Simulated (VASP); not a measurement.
# BaZn (Pm-3m) in VASP: a series of runs, part 2 of 2

VASP 6.6.1. The steps go on from the part before.

## (3) Single point, PBEsol

Contents of INCAR:

```
PREC = Accurate ; ENCUT = 520
EDIFF = 1E-6 ; ISMEAR = -1
SIGMA = 0.1 ; LREAL = False
LASPH = True ; NELM = 60
ALGO = Normal ; ISIF = 2
LWAVE = False ; LCHARG = False
GGA = PS ; NBANDS = 18
```

Contents of KPOINTS:

```
regular mesh
0
Gamma
  10 10 10
```

Contents of POSCAR:

```
BaZn
1.0
    3.9932594770      0.0000000000      0.0000000000
    0.0000000000      3.9932594770      0.0000000000
    0.0000000000      0.0000000000      3.9932594770
Ba Zn
1 1
Direct
    0.0000000000      0.0000000000      0.0000000000
    0.5000000000      0.5000000000      0.5000000000
```

Potentials or basis: VASP PAW PBE potentials, release 64 (Ba_sv, Zn).

Command:

```bash
cat potpaw_PBE.64/Ba_sv/POTCAR potpaw_PBE.64/Zn/POTCAR > POTCAR
mpirun -np 1 vasp_std > vasp.out
```

OUTCAR:

```text
PREC = Accurate
   ENCUT = 520
   EDIFF = 1E-6
   ISMEAR = -1
   LREAL = False
   LASPH = True
   NELM = 60
   ISIF = 2
   GGA = PS

 ion  position               nearest neighbor table
   1  0.000  0.000  0.000-   2 3.46   2 3.46   2 3.46   2 3.46   2 3.46   2 3.46   2 3.46   2 3.46

   2  0.500  0.500  0.500-   1 3.46   1 3.46   1 3.46   1 3.46   1 3.46   1 3.46   1 3.46   1 3.46

  LATTYP: Found a simple cubic cell.
 ALAT       =     3.9932594770

  Lattice vectors:

 A1 = (   3.9932594770,   0.0000000000,   0.0000000000)
 A2 = (   0.0000000000,   3.9932594770,   0.0000000000)
 A3 = (   0.0000000000,   0.0000000000,   3.9932594770)

Analysis of symmetry for initial positions (statically):
=====================================================================
 Subroutine PRICEL returns:
 Original cell was already a primitive cell.

 Routine SETGRP: Setting up the symmetry group for a
 simple cubic supercell.

 Subroutine GETGRP returns: Found 48 space group operations
 (whereof 48 operations were pure point group operations)
 out of a pool of 48 trial point group operations.

The static configuration has the point symmetry O_h .

[... 158 lines left out ...]
  energy without entropy =       -3.94206635  energy(sigma->0) =       -3.96721678

 E-fermi :   2.2758     XC(G=0):  -9.2703

 val. band max:        2.2476717771   @ k =   0.4000   0.4000   0.2000
 cond. band min:       2.3091807415   @ k =   0.5000   0.4000   0.4000
 fundamental gap:      0.0615089644
 Fermi energy:         2.2758357891

 k-point     1 :       0.0000    0.0000    0.0000
  band No.  band energies     occupation
      1     -25.8598      2.00000
      2     -10.7830      2.00000
      3     -10.7830      2.00000
      4     -10.7830      2.00000
      5      -4.7406      2.00000
      6      -4.7406      2.00000
[... 481 lines left out ...]
      5      -4.7136      2.00000
      6      -4.6741      2.00000
[... 10 lines left out ...]
     17       9.1301      0.00000
     18       9.8335      0.00000

 [... further k-points ...]

------------------------ aborting loop because EDIFF is reached ----------------------------------------

  FORCE on cell =-STRESS in cart. coord.  units (eV):
  Direction    XX          YY          ZZ          XY          YZ          ZX
  --------------------------------------------------------------------------------------
  -------------------------------------------------------------------------------------
  Total        0.1592491      0.1592491      0.1592491      0.0000000     -0.0000000      0.0000000
  in kB        4.0068671      4.0068671      4.0068671      0.0000000     -0.0000000      0.0000000
  external PRESSURE =       4.0068671 kB  Pullay stress =       0.0000000 kB

 VOLUME and BASIS-vectors are now :
 -----------------------------------------------------------------------------
  energy-cutoff  :      520.00
  volume of cell :       63.68
      direct lattice vectors                 reciprocal lattice vectors
     3.993259477  0.000000000  0.000000000     0.250421994  0.000000000  0.000000000
     0.000000000  3.993259477  0.000000000     0.000000000  0.250421994  0.000000000
     0.000000000  0.000000000  3.993259477     0.000000000  0.000000000  0.250421994

 POSITION                                       TOTAL-FORCE (eV/Angst)
 -----------------------------------------------------------------------------------
      0.00000      0.00000      0.00000         0.000000      0.000000      0.000000
      1.99663      1.99663      1.99663         0.000000      0.000000      0.000000
 -----------------------------------------------------------------------------------
    total drift:                                0.000000      0.000000      0.000000

  FREE ENERGIE OF THE ION-ELECTRON SYSTEM (eV)
  ---------------------------------------------------
  free  energy   TOTEN  =        -3.9923672045 eV

  energy  without entropy=       -3.9420663464  energy(sigma->0) =       -3.96721678
```

It took 24 s on 1 thread of Intel Xeon Platinum 8488C (Sapphire Rapids), shared host; peak memory 0.21 GiB.

What came out:

```
Free energy            : -3.9924 eV
Pressure               : 0.4 GPa
Band gap on the k mesh : zero (bands 11 and 12 overlap by 2.27 eV)
```

Levels at points of the mesh, in eV from the Fermi level:
```csv
k point,band 8,band 9,band 10,band 11,band 12,band 13,band 14,band 15
"(0.00, 0.00, 0.00)",-6.94,-6.94,-5.45,0.49,0.49,4.09,4.09,4.09
"(0.50, 0.00, 0.00)",-6.93,-6.91,-3.18,-1.93,1.10,1.70,1.70,5.54
"(0.50, 0.50, 0.00)",-6.97,-6.87,-3.83,0.92,0.92,1.03,3.38,3.38
"(0.50, 0.50, 0.50)",-6.87,-6.87,-1.74,-1.35,-1.35,-1.35,6.32,6.32
```

Caveat: the PAW data sets were made with another functional, which shifts forces and pressure a little; spin-orbit coupling is left out, which moves the levels of the heavy elements.

## (4) Relaxation of cell and atoms, PBEsol

This run uses another cell than the first one, of 33.92 Å³/atom.

Contents of INCAR:

```
SYSTEM = BaZn
PREC = Accurate
ENCUT = 600
EDIFF = 1E-6
ISMEAR = -1
SIGMA = 0.1
LREAL = .FALSE.
LASPH = .TRUE.
NELM = 60
ALGO = Normal
ISIF = 3
LWAVE = .FALSE.
LCHARG = .FALSE.
GGA = PS
IBRION = 2
NSW = 100
EDIFFG = -0.002
```

Contents of KPOINTS:

```
Automatic mesh
0
G
  10 10 10
  0 0 0
```

Contents of POSCAR:

```
BaZn
1.0
    4.0785133400      0.0000000000      0.0000000000
    0.0000000000      4.0785133400      0.0000000000
    0.0000000000      0.0000000000      4.0785133400
Ba Zn
1 1
Direct
    0.0000000000      0.0000000000      0.0000000000
    0.5000000000      0.5000000000      0.5000000000
```

Command:

```bash
cat potpaw_PBE.64/Ba_sv/POTCAR potpaw_PBE.64/Zn/POTCAR > POTCAR
mpirun -np 1 vasp_std > vasp.out
```

Wall time 1.8 min (1 thread of Intel Xeon Platinum 8488C (Sapphire Rapids), shared host); peak memory 0.26 GiB.

The run converged. Its results:

- Free energy: -3.9936 eV
- Relaxed volume: 32.33 Å³/atom
- Relaxed cell: a = 4.014 Å, b = 4.014 Å, c = 4.014 Å, α = 90.00°, β = 90.00°, γ = 90.00°
- Space group after relaxing (to 0.1 Å): Pm-3m (No. 221)
- Energy gained by relaxing: 5.5 meV/atom
- Ionic steps: 6
- Pressure after relaxing: 0.0 GPa
- Band gap on the k mesh: zero (bands 11 and 12 overlap by 2.21 eV)

Step by step:
| step | energy change (eV) | largest force (eV/Å) | pressure (GPa) | volume (Å³) |
| --- | --- | --- | --- | --- |
| 1 | 0.0000 | 0.0000 | -1.06 | 67.84 |
| 2 | -0.0099 | 0.0000 | -0.37 | 65.67 |
| 3 | -0.0111 | 0.0000 | -0.01 | 64.71 |
| 4 | -0.0111 | 0.0000 | 0.01 | 64.65 |
| 5 | -0.0111 | 0.0000 | -0.02 | 64.67 |
| 6 | -0.0111 | 0.0000 | 0.00 | 64.66 |

Final structure:
```
Ba Zn
1.0
     4.01366    0.00000    0.00000
     0.00000    4.01366    0.00000
     0.00000    0.00000    4.01366
Ba Zn
1 1
Direct
  0.00000 0.00000 0.00000
  0.50000 0.50000 0.50000
```

Levels at points of the mesh, in eV from the Fermi level:
```csv
k point,band 9,band 10,band 11,band 12,band 13,band 14
"(0.00, 0.00, 0.00)",-6.93,-5.42,0.50,0.50,4.04,4.04
"(0.50, 0.00, 0.00)",-6.90,-3.20,-1.92,1.11,1.70,1.70
"(0.50, 0.50, 0.00)",-6.86,-3.81,0.89,0.89,1.02,3.34
"(0.50, 0.50, 0.50)",-6.86,-1.76,-1.31,-1.31,-1.31,6.21
```

Caveat: the PAW data sets were made with another functional, which shifts forces and pressure a little; spin-orbit coupling is left out, which moves the levels of the heavy elements.

The gap in the log of VASP goes by the Fermi energy; the results here count the filled bands.